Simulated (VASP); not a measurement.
# Sb2H8PtO4F12 (P1) in VASP: a series of runs, part 2 of 2

VASP 6.6.1. Earlier steps stand in the parts before.

### 3 Single point, PBE

File INCAR:

```
PREC = Accurate ; ENCUT = 520
EDIFF = 1E-6 ; ISMEAR = -1
SIGMA = 0.05 ; LREAL = Auto
LASPH = T ; NELM = 100
ALGO = Fast ; ISIF = 2
LWAVE = F ; LCHARG = F
GGA = PE ; NBANDS = 87
```

File KPOINTS:

```
regular mesh
0
Gamma
  2 1 1
```

File POSCAR:

```
Sb2H8PtO4F12
1.0
    5.0639660000      0.0000000000      0.0000000000
    1.9327960000      7.6468830000      0.0000000000
    0.9353400000      2.8930220000      8.0697540000
Sb H Pt O F
2 8 1 4 12
Direct
    0.3463851087      0.3310773357      0.3488706099
    0.6691873046      0.6748831149      0.6471944498
    0.5086212884      0.9428024386      0.0006567734
    0.6789768183      0.7200982219      0.1315901327
    0.1916719737      0.7844663944      0.2675670163
    0.9680592750     -0.0609520300      0.2957091381
   -0.2525912562      0.9772501695      0.7565038538
    0.8660796238      0.1468973409      0.6695743142
    0.2941291802      0.2426206365      0.8148947291
    0.2555906720      0.2609648236      0.9760148822
   -0.0200108726     -0.0061971582      0.0028997166
    0.6604364586      0.8601769057      0.0982805672
    0.1371699994      0.9241629628      0.2271444706
    0.8803886895      0.0429393805      0.7689701570
    0.2937995385      0.1470138028      0.9381202946
    0.2561339815      0.3803181596      0.1304005054
    0.6430730029      0.4634584099      0.2379130764
    0.5701011203      0.1096446969      0.3245947770
    0.0992540206      0.5569244676      0.3262552985
    0.5215089676      0.6976760126      0.4581552300
    0.0605524147      0.2062979862      0.4467174588
    0.9728080326      0.7713919477      0.5515533683
    0.4877896672      0.2759444672      0.5789395811
    0.8512234334      0.4511076604      0.6451497778
    0.4744900845      0.9094087210      0.6754728831
    0.3892881390      0.5640928879      0.7494404414
    0.8292190980      0.6600082106      0.8481423349
```

Potentials or basis: VASP PAW PBE potentials, release 64 (Sb, H, Pt, O, F).

Launch:

```sh
$ cat potpaw_PBE.64/Sb/POTCAR potpaw_PBE.64/H/POTCAR potpaw_PBE.64/Pt/POTCAR potpaw_PBE.64/O/POTCAR potpaw_PBE.64/F/POTCAR > POTCAR
$ mpirun -np 1 vasp_std > vasp.out
```

OUTCAR:

```text
PREC = Accurate
   ENCUT = 520
   EDIFF = 1E-6
   ISMEAR = -1
   LREAL = Auto
   LASPH = T
   NELM = 100
   ISIF = 2
   GGA = PE

 ion  position               nearest neighbor table
   1  0.346  0.331  0.349-  19 1.87  16 1.87  18 1.90  21 1.90  17 2.00  23 2.05
   2  0.669  0.675  0.647-  24 1.79  20 1.80  26 1.83  22 1.87  27 1.95  25 1.96
   3  0.509  0.943  0.001-  12 1.11
   4  0.679  0.720  0.132-  12 1.02
   5  0.192  0.784  0.268-  13 1.01
   6  0.968  0.939  0.296-  13 0.99
   7  0.747  0.977  0.757-  14 0.98
   8  0.866  0.147  0.670-  14 0.95
   9  0.294  0.243  0.815-  15 1.07
[... 416 lines left out ...]
  Total        5.9319588      8.4483679      7.5597133     -5.2835269      1.3244671      0.0955784
  in kB       30.4139753     43.3159532     38.7596979    -27.0893747      6.7907266      0.4900439
  external PRESSURE =      37.4965421 kB  Pullay stress =       0.0000000 kB

 VOLUME and BASIS-vectors are now :
 -----------------------------------------------------------------------------
  energy-cutoff  :      520.00
  volume of cell :      312.49
      direct lattice vectors                 reciprocal lattice vectors
     5.063966000  0.000000000  0.000000000     0.197473680 -0.049912669 -0.004994772
     1.932796000  7.646883000  0.000000000     0.000000000  0.130772238 -0.046882093
     0.935340000  2.893022000  8.069754000     0.000000000  0.000000000  0.123919515

 POSITION                                       TOTAL-FORCE (eV/Angst)
 -----------------------------------------------------------------------------------
      2.72030      3.54100      2.81530         2.462045     -0.525770      1.264561
      5.29850      7.03310      5.22270         1.193512      4.784644      3.129124
      4.39850      7.21140      0.00530         1.853420     -1.086988      2.577334
      4.95320      5.88720      1.06190         0.378298      0.813307     -0.662135
      2.73710      6.77280      2.15920         0.293476      0.432042      0.017832
      6.99380      8.03628      2.38630         0.408864      0.532076      0.433663
[... 19 lines left out ...]
      3.76260      6.48170      6.04780        -2.059385     -0.663291      1.985214
      6.26810      7.50070      6.84430        -0.327645     -0.563081      0.455664
 -----------------------------------------------------------------------------------
    total drift:                                0.010238      0.013124      0.003452

  FREE ENERGIE OF THE ION-ELECTRON SYSTEM (eV)
  ---------------------------------------------------
  free  energy   TOTEN  =      -124.1313765711 eV

  energy  without entropy=     -124.1313765704  energy(sigma->0) =     -124.13137657
```

OSZICAR:

```text
N       E                     dE             d eps       ncg     rms          rms(c)
DAV:   1     0.104500721833E+04    0.10450E+04   -0.72522E+04   348   0.145E+03
DAV:   2    -0.569996327330E+02   -0.11020E+04   -0.10790E+04   417   0.353E+02
DAV:   3    -0.137088546690E+03   -0.80089E+02   -0.79482E+02   416   0.103E+02
DAV:   4    -0.138245827936E+03   -0.11573E+01   -0.11543E+01   400   0.135E+01
DAV:   5    -0.138266800223E+03   -0.20972E-01   -0.20955E-01   408   0.181E+00    0.310E+01
RMM:   6    -0.124284791058E+03    0.13982E+02   -0.46286E+01   357   0.226E+01    0.159E+01
RMM:   7    -0.124228649236E+03    0.56142E-01   -0.47018E+00   396   0.715E+00    0.786E+00
RMM:   8    -0.124126790327E+03    0.10186E+00   -0.61402E-01   406   0.290E+00    0.225E+00
RMM:   9    -0.124130850470E+03   -0.40601E-02   -0.14912E-01   414   0.157E+00    0.614E-01
RMM:  10    -0.124132045324E+03   -0.11949E-02   -0.48842E-02   410   0.717E-01    0.368E-01
RMM:  11    -0.124131299362E+03    0.74596E-03   -0.11053E-02   411   0.359E-01    0.882E-02
RMM:  12    -0.124131346539E+03   -0.47177E-04   -0.30670E-03   415   0.189E-01    0.566E-02
RMM:  13    -0.124131358656E+03   -0.12117E-04   -0.58308E-04   415   0.762E-02    0.217E-02
RMM:  14    -0.124131369072E+03   -0.10416E-04   -0.19909E-04   412   0.427E-02    0.103E-02
RMM:  15    -0.124131374746E+03   -0.56740E-05   -0.47631E-05   414   0.225E-02    0.609E-03
RMM:  16    -0.124131376166E+03   -0.14200E-05   -0.18520E-05   391   0.118E-02    0.377E-03
RMM:  17    -0.124131376571E+03   -0.40538E-06   -0.31532E-06   302   0.516E-03
   1 F= -.12413138E+03 E0= -.12413138E+03  d E =-.668232E-09
```

stdout:

```text
POSCAR found type information on POSCAR SbH PtO F
 POSCAR found :  5 types and      27 ions
 scaLAPACK will be used
 LDA part: xc-table for (Slater+PW92), standard interpolation
 POSCAR, INCAR and KPOINTS ok, starting setup
 FFT: planning ... GRIDC
 FFT: planning ... GRID_SOFT
 FFT: planning ... GRID
 WAVECAR not read
 entering main loop
```

Wall time 1.9 min (1 thread of Intel Xeon Platinum 8488C (Sapphire Rapids), shared host); peak memory 0.4 GiB.

Results:

| Quantity | Value |
| --- | --- |
| Free energy | -124.1314 eV |
| Pressure | 3.7 GPa |
| Largest force | 5.840 eV/Å |
| Band gap on the k mesh | 2.23 eV, direct |

Forces on the atoms (eV/Å):
```
Sb   2.462 -0.526  1.265
Sb   1.194  4.785  3.129
H    1.853 -1.087  2.577
H    0.378  0.813 -0.662
H    0.293  0.432  0.018
H    0.409  0.532  0.434
H   -0.290 -0.516 -0.006
H    0.485  1.482 -1.167
H   -0.202 -1.918  1.195
H   -0.070 -1.053  1.432
Pt   0.526  0.162 -0.346
O   -1.058  0.210 -2.242
O   -1.441 -0.619  0.620
O   -0.451 -1.212  1.228
O   -0.511  2.854 -3.058
F   -0.923 -0.510 -1.702
F   -0.959  0.047  0.742
F    0.460 -0.451  0.360
F   -0.097  1.603  0.160
F   -1.440 -0.006 -3.600
F    0.034 -0.086  0.110
F    0.833  0.715 -1.463
F   -1.008  0.077 -1.705
F    1.936 -4.518  0.578
F   -0.028  0.017 -0.338
F   -2.059 -0.663  1.985
F   -0.328 -0.563  0.456
```

Stress tensor (GPa, compression positive):
```
 3.04 -2.71  0.05
-2.71  4.33  0.68
 0.05  0.68  3.88
```

Caveat: the k mesh is coarse (spacing up to 0.87 Å⁻¹), so the values aren't converged; spin-orbit coupling is left out, which moves the levels of the heavy elements; an odd mesh through Γ misses points on the zone boundary, where band edges often lie; forces of over 1 eV/Å show positions far from the minimum, so gaps and moduli don't describe the material at rest.

### 4 Single point, PBE

File INCAR:

```
ALGO = Normal
EDIFF = 1E-7
ENCUT = 520
GGA = PE
ISIF = 2
ISMEAR = -1
LASPH = True
LCHARG = False
LREAL = Auto
LWAVE = False
NBANDS = 87
NELM = 100
PREC = Accurate
SIGMA = 0.05
```

File KPOINTS:

```
k-points
0
Gamma
  2 1 1
```

File POSCAR:

```
Sb2H8PtO4F12
1.0
    5.0639660000      0.0000000000      0.0000000000
    1.9327960000      7.6468830000      0.0000000000
    0.9353400000      2.8930220000      8.0697540000
Sb H Pt O F
2 8 1 4 12
Direct
    0.3541532833      0.3289481815      0.3517331507
    0.6800386359      0.6799859848      0.6439725424
    0.5102450064      0.9503923214      0.0700517017
    0.6881232505      0.7708892059      0.0254406764
    0.0983690935      0.7751501368      0.2959941530
    1.0237173061     -0.0169935038      0.3117319314
   -0.2726081718      1.0197223202      0.7323147645
    0.7966114129      0.1987474079      0.7224631631
    0.2889788614      0.2378811685      0.8219953173
    0.2517426190      0.2545569448      0.9792987494
   -0.0267639588     -0.0090423409      0.0048204691
    0.6847660045      0.8491898141      0.0985284062
    0.0886151890      0.9119918838      0.2381609154
    0.8728549524      0.0598536890      0.7664669828
    0.2691105151      0.1536344162      0.9310940581
    0.2449554903      0.3649559756      0.1220607220
    0.6179476768      0.4632787786      0.2589546100
    0.5758104928      0.0972803747      0.3394403349
    0.0973484268      0.5724771657      0.3320175559
    0.5122874858      0.7304372756      0.4288358728
    0.0740322331      0.1968401285      0.4520831738
    0.9745618296      0.7979895166      0.5122213143
    0.4510971343      0.2831245489      0.5628300441
    0.8944382267      0.4122916136      0.6562529663
    0.5038157477      0.9181893942      0.6603175264
    0.3740669224      0.5601698420      0.7806185913
    0.8391755313      0.6497695144      0.8456515527
```

Launch:

```sh
$ cat potpaw_PBE.64/Sb/POTCAR potpaw_PBE.64/H/POTCAR potpaw_PBE.64/Pt/POTCAR potpaw_PBE.64/O/POTCAR potpaw_PBE.64/F/POTCAR > POTCAR
$ mpirun -np 1 vasp_std > vasp.out
```

It took 1.9 min on 1 thread of Intel Xeon Platinum 8488C (Sapphire Rapids), shared host; peak memory 0.4 GiB.

Results (log left out):

```
Free energy            : -125.0044 eV
Pressure               : 0.2 GPa
Largest force          : 4.339 eV/Å
Band gap on the k mesh : 1.80 eV, direct
```

Forces on the atoms (eV/Å):
```
Sb  -2.945 -0.948 -3.042
Sb  -1.005 -1.940 -1.170
H    0.666 -0.848  0.321
H    0.142  0.708  0.935
H    0.039  0.326  0.029
H   -0.452  0.303  0.185
H   -0.435 -0.971  0.177
H    0.919 -0.438  0.009
H   -0.274 -0.544 -2.377
H   -0.312 -0.008  1.559
Pt   0.293  1.030 -0.132
O   -1.155 -0.696 -1.523
O    0.981 -0.407 -1.452
O   -0.162  1.473 -0.448
O    0.170  0.483  1.219
F    0.124  0.191  0.803
F    1.133  0.407 -0.676
F    0.230  0.492 -0.220
F    0.318 -1.273  0.098
F    0.974  0.007  2.023
F   -0.074  0.079 -0.560
F   -1.317 -0.520  2.108
F    1.086  0.753  2.556
F   -0.590  2.071  0.130
F   -0.270  0.105  0.240
F    1.867  0.320 -1.268
F    0.051 -0.153  0.477
```

Stress tensor (GPa, compression positive):
```
 0.86 -0.07  0.57
-0.07 -2.86  0.02
 0.57  0.02  2.72
```

Levels at points of the mesh, in eV from the valence-band top:
```
           k point  band 65  band 66  band 67  band 68  band 69  band 70  band 71  band 72
(0.00, 0.00, 0.00)    -0.71    -0.48    -0.19     0.00     1.80     2.83     3.20     5.37
(0.50, 0.00, 0.00)    -0.71    -0.53    -0.24    -0.04     2.21     2.95     3.44     6.04
```

Caveat: the k mesh is coarse (spacing up to 0.87 Å⁻¹), so the values aren't converged; spin-orbit coupling is left out, which moves the levels of the heavy elements; an odd mesh through Γ misses points on the zone boundary, where band edges often lie; forces of over 1 eV/Å show positions far from the minimum, so gaps and moduli don't describe the material at rest.

### 5 Single point, PBE

File INCAR:

```
SYSTEM = Sb2H8PtO4F12
  ALGO = Normal
  EDIFF = 1E-6
  ENCUT = 520
  GGA = PE
  ISIF = 2
  ISMEAR = -1
  LASPH = .TRUE.
  LCHARG = .TRUE.
  LELF = .TRUE.
  LREAL = Auto
  LVHAR = .TRUE.
  LWAVE = .FALSE.
  NBANDS = 87
  NELM = 100
  PREC = Accurate
  SIGMA = 0.05
```

File KPOINTS:

```
k-points
0
G
  2 1 1
  0 0 0
```

File POSCAR:

```
Sb2H8PtO4F12
1.0
    5.0639660000      0.0000000000      0.0000000000
    1.9327960000      7.6468830000      0.0000000000
    0.9353400000      2.8930220000      8.0697540000
Sb H Pt O F
2 8 1 4 12
Direct
    0.3557130087      0.3221329753      0.3309642400
    0.6877266536      0.6753094461      0.6501809101
    0.5130311671      0.8816225953      0.0338176356
    0.7717692817      0.7141654457      0.0621704206
    0.1331203143      0.7914628246      0.2785586773
    0.9235993528     -0.0367441319      0.3177915956
   -0.2940626969      1.0174063976      0.7546822369
    0.9196548739      0.1091048401      0.6749648131
    0.1710911152      0.2936915249      0.8242506525
    0.1775003982      0.2642611516      1.0066725702
   -0.0393356497      0.0006278222      0.0109916610
    0.6974303639      0.8233562730      0.0864462535
    0.0730545261      0.9317967093      0.2392514072
    0.8308467881      0.0632011524      0.7920811465
    0.1981702930      0.1856023353      0.9286900195
    0.2322318256      0.3611640862      0.1210569740
    0.6062177247      0.4855377969      0.2090026536
    0.6239020531      0.0979985013      0.3506426590
    0.0604181041      0.5538685016      0.3338143889
    0.5687859925      0.6693003042      0.4464324439
    0.0718551679      0.2206789122      0.4527771231
    0.9506832086      0.8176995648      0.5364104036
    0.5209301583      0.2759187912      0.5388764019
    0.9307299889      0.4106426371      0.6779636653
    0.4399686331      0.8948930733      0.6695619222
    0.4212068644      0.5619775138      0.7967529122
    0.9037461042      0.6550244289      0.8380181106
```

Potentials or basis: VASP PAW PBE potentials, release 64 (Sb, H, Pt, O, F).

Launch:

```sh
$ cat potpaw_PBE.64/Sb/POTCAR potpaw_PBE.64/H/POTCAR potpaw_PBE.64/Pt/POTCAR potpaw_PBE.64/O/POTCAR potpaw_PBE.64/F/POTCAR > POTCAR
$ mpirun -np 1 vasp_std > vasp.out
```

OUTCAR:

```text
SYSTEM = Sb2H8PtO4F12
   EDIFF = 1E-6
   ENCUT = 520
   GGA = PE
   ISIF = 2
   ISMEAR = -1
   LASPH = .TRUE.
   LREAL = Auto
   NELM = 100
   PREC = Accurate

 ion  position               nearest neighbor table
   1  0.356  0.322  0.331-  21 1.86  16 1.88  18 1.91  23 1.94  17 1.98  19 2.06
   2  0.688  0.675  0.650-  26 1.91  22 1.92  25 1.92  20 1.94  27 1.99  24 2.09
   3  0.513  0.882  0.034-  12 1.01
   4  0.772  0.714  0.062-  12 0.94
   5  0.133  0.791  0.279-  13 1.01
[... 419 lines left out ...]
  Total        1.4691552     -0.6865121      7.1630578      4.2374944      0.2536808      0.9400961
  in kB        7.5325621     -3.5198429     36.7259905     21.7262210      1.3006567      4.8200031
  external PRESSURE =      13.5795699 kB  Pullay stress =       0.0000000 kB

 VOLUME and BASIS-vectors are now :
 -----------------------------------------------------------------------------
  energy-cutoff  :      520.00
  volume of cell :      312.49
      direct lattice vectors                 reciprocal lattice vectors
     5.063966000  0.000000000  0.000000000     0.197473680 -0.049912669 -0.004994772
     1.932796000  7.646883000  0.000000000     0.000000000  0.130772238 -0.046882093
     0.935340000  2.893022000  8.069754000     0.000000000  0.000000000  0.123919515

 POSITION                                       TOTAL-FORCE (eV/Angst)
 -----------------------------------------------------------------------------------
      2.73350      3.42080      2.67080         2.028869      3.850319      1.368844
      5.39600      7.04500      5.24680         0.786521     -2.209302      1.120417
      4.33360      6.83950      0.27290         1.019438     -0.367231      0.450426
      5.34670      5.64100      0.50170         0.162601     -2.557661     -0.499550
      2.46440      6.85810      2.24790        -0.153777      0.718629      0.221960
      6.83610      8.28528      2.56450         0.269184     -0.214328     -0.331933
[... 19 lines left out ...]
      3.96440      6.60240      6.42960         0.326045     -0.607829     -0.147306
      6.62640      7.43330      6.76260        -1.233935     -0.096683     -0.200167
 -----------------------------------------------------------------------------------
    total drift:                               -0.001634     -0.006580      0.005269

  FREE ENERGIE OF THE ION-ELECTRON SYSTEM (eV)
  ---------------------------------------------------
  free  energy   TOTEN  =      -124.6679399438 eV

  energy  without entropy=     -124.6679399408  energy(sigma->0) =     -124.66793994
```

OSZICAR:

```text
N       E                     dE             d eps       ncg     rms          rms(c)
DAV:   1     0.104341198359E+04    0.10434E+04   -0.72402E+04   348   0.145E+03
DAV:   2    -0.568029256685E+02   -0.11002E+04   -0.10729E+04   409   0.352E+02
DAV:   3    -0.138019394917E+03   -0.81216E+02   -0.80620E+02   408   0.104E+02
DAV:   4    -0.139191867167E+03   -0.11725E+01   -0.11693E+01   392   0.135E+01
DAV:   5    -0.139214044287E+03   -0.22177E-01   -0.22166E-01   400   0.186E+00    0.332E+01
DAV:   6    -0.124985070958E+03    0.14229E+02   -0.51643E+01   392   0.279E+01    0.167E+01
DAV:   7    -0.124751650163E+03    0.23342E+00   -0.32684E+00   376   0.718E+00    0.942E+00
DAV:   8    -0.124663974923E+03    0.87675E-01   -0.23936E-01   408   0.246E+00    0.310E+00
DAV:   9    -0.124666768940E+03   -0.27940E-02   -0.52584E-02   400   0.122E+00    0.628E-01
DAV:  10    -0.124667832362E+03   -0.10634E-02   -0.99295E-03   400   0.500E-01    0.299E-01
DAV:  11    -0.124667949476E+03   -0.11711E-03   -0.18522E-03   416   0.252E-01    0.949E-02
DAV:  12    -0.124667967988E+03   -0.18512E-04   -0.43461E-04   392   0.131E-01    0.411E-02
DAV:  13    -0.124667943656E+03    0.24332E-04   -0.15194E-04   408   0.739E-02    0.253E-02
DAV:  14    -0.124667939507E+03    0.41487E-05   -0.25641E-05   392   0.299E-02    0.164E-02
DAV:  15    -0.124667939944E+03   -0.43635E-06   -0.61837E-06   408   0.136E-02
   1 F= -.12466794E+03 E0= -.12466794E+03  d E =-.301042E-08
```

It took 89 s on 1 thread of Intel Xeon Platinum 8488C (Sapphire Rapids), shared host; peak memory 0.4 GiB.

Results:

```yaml
Free_energy: -124.6679 eV
Pressure: 1.4 GPa
Largest_force: 4.674 eV/Å
Band_gap_on_the_k_mesh: 2.07 eV, indirect (least direct gap 2.09 eV)
```

Forces in eV/Å, atoms in the order of the input:
```
Sb   2.029  3.850  1.369
Sb   0.787 -2.209  1.120
H    1.019 -0.367  0.450
H    0.163 -2.558 -0.500
H   -0.154  0.719  0.222
H    0.269 -0.214 -0.332
H   -2.693 -1.439  0.370
H    0.419  0.699  1.883
H   -0.946 -0.579 -0.885
H    0.085 -1.506 -0.356
Pt  -1.068 -0.156 -0.180
O   -0.778  3.008  0.113
O    0.716 -0.764  0.871
O    1.764  0.882 -4.237
O    1.332  1.721  1.659
F   -0.633 -0.460 -0.865
F   -1.112 -0.863  0.589
F   -0.579 -0.380 -0.915
F    1.793 -0.946 -0.557
F    0.144  0.801  0.964
F   -1.047 -1.350  0.481
F   -0.059 -0.192 -0.079
F   -0.519  0.568 -0.344
F   -0.432  2.085 -0.312
F    0.406  0.354 -0.180
F    0.326 -0.608 -0.147
F   -1.234 -0.097 -0.200
```

Levels at points of the mesh, in eV from the valence-band top:
```
           k point  band 65  band 66  band 67  band 68  band 69  band 70  band 71  band 72
(0.00, 0.00, 0.00)    -0.45    -0.36    -0.22    -0.02     2.07     2.91     3.15     5.30
(0.50, 0.00, 0.00)    -0.49    -0.44    -0.26     0.00     2.80     2.90     3.25     5.75
```

Caveat: the k mesh is coarse (spacing up to 0.87 Å⁻¹), so the values aren't converged; spin-orbit coupling is left out, which moves the levels of the heavy elements; an odd mesh through Γ misses points on the zone boundary, where band edges often lie; forces of over 1 eV/Å show positions far from the minimum, so gaps and moduli don't describe the material at rest.
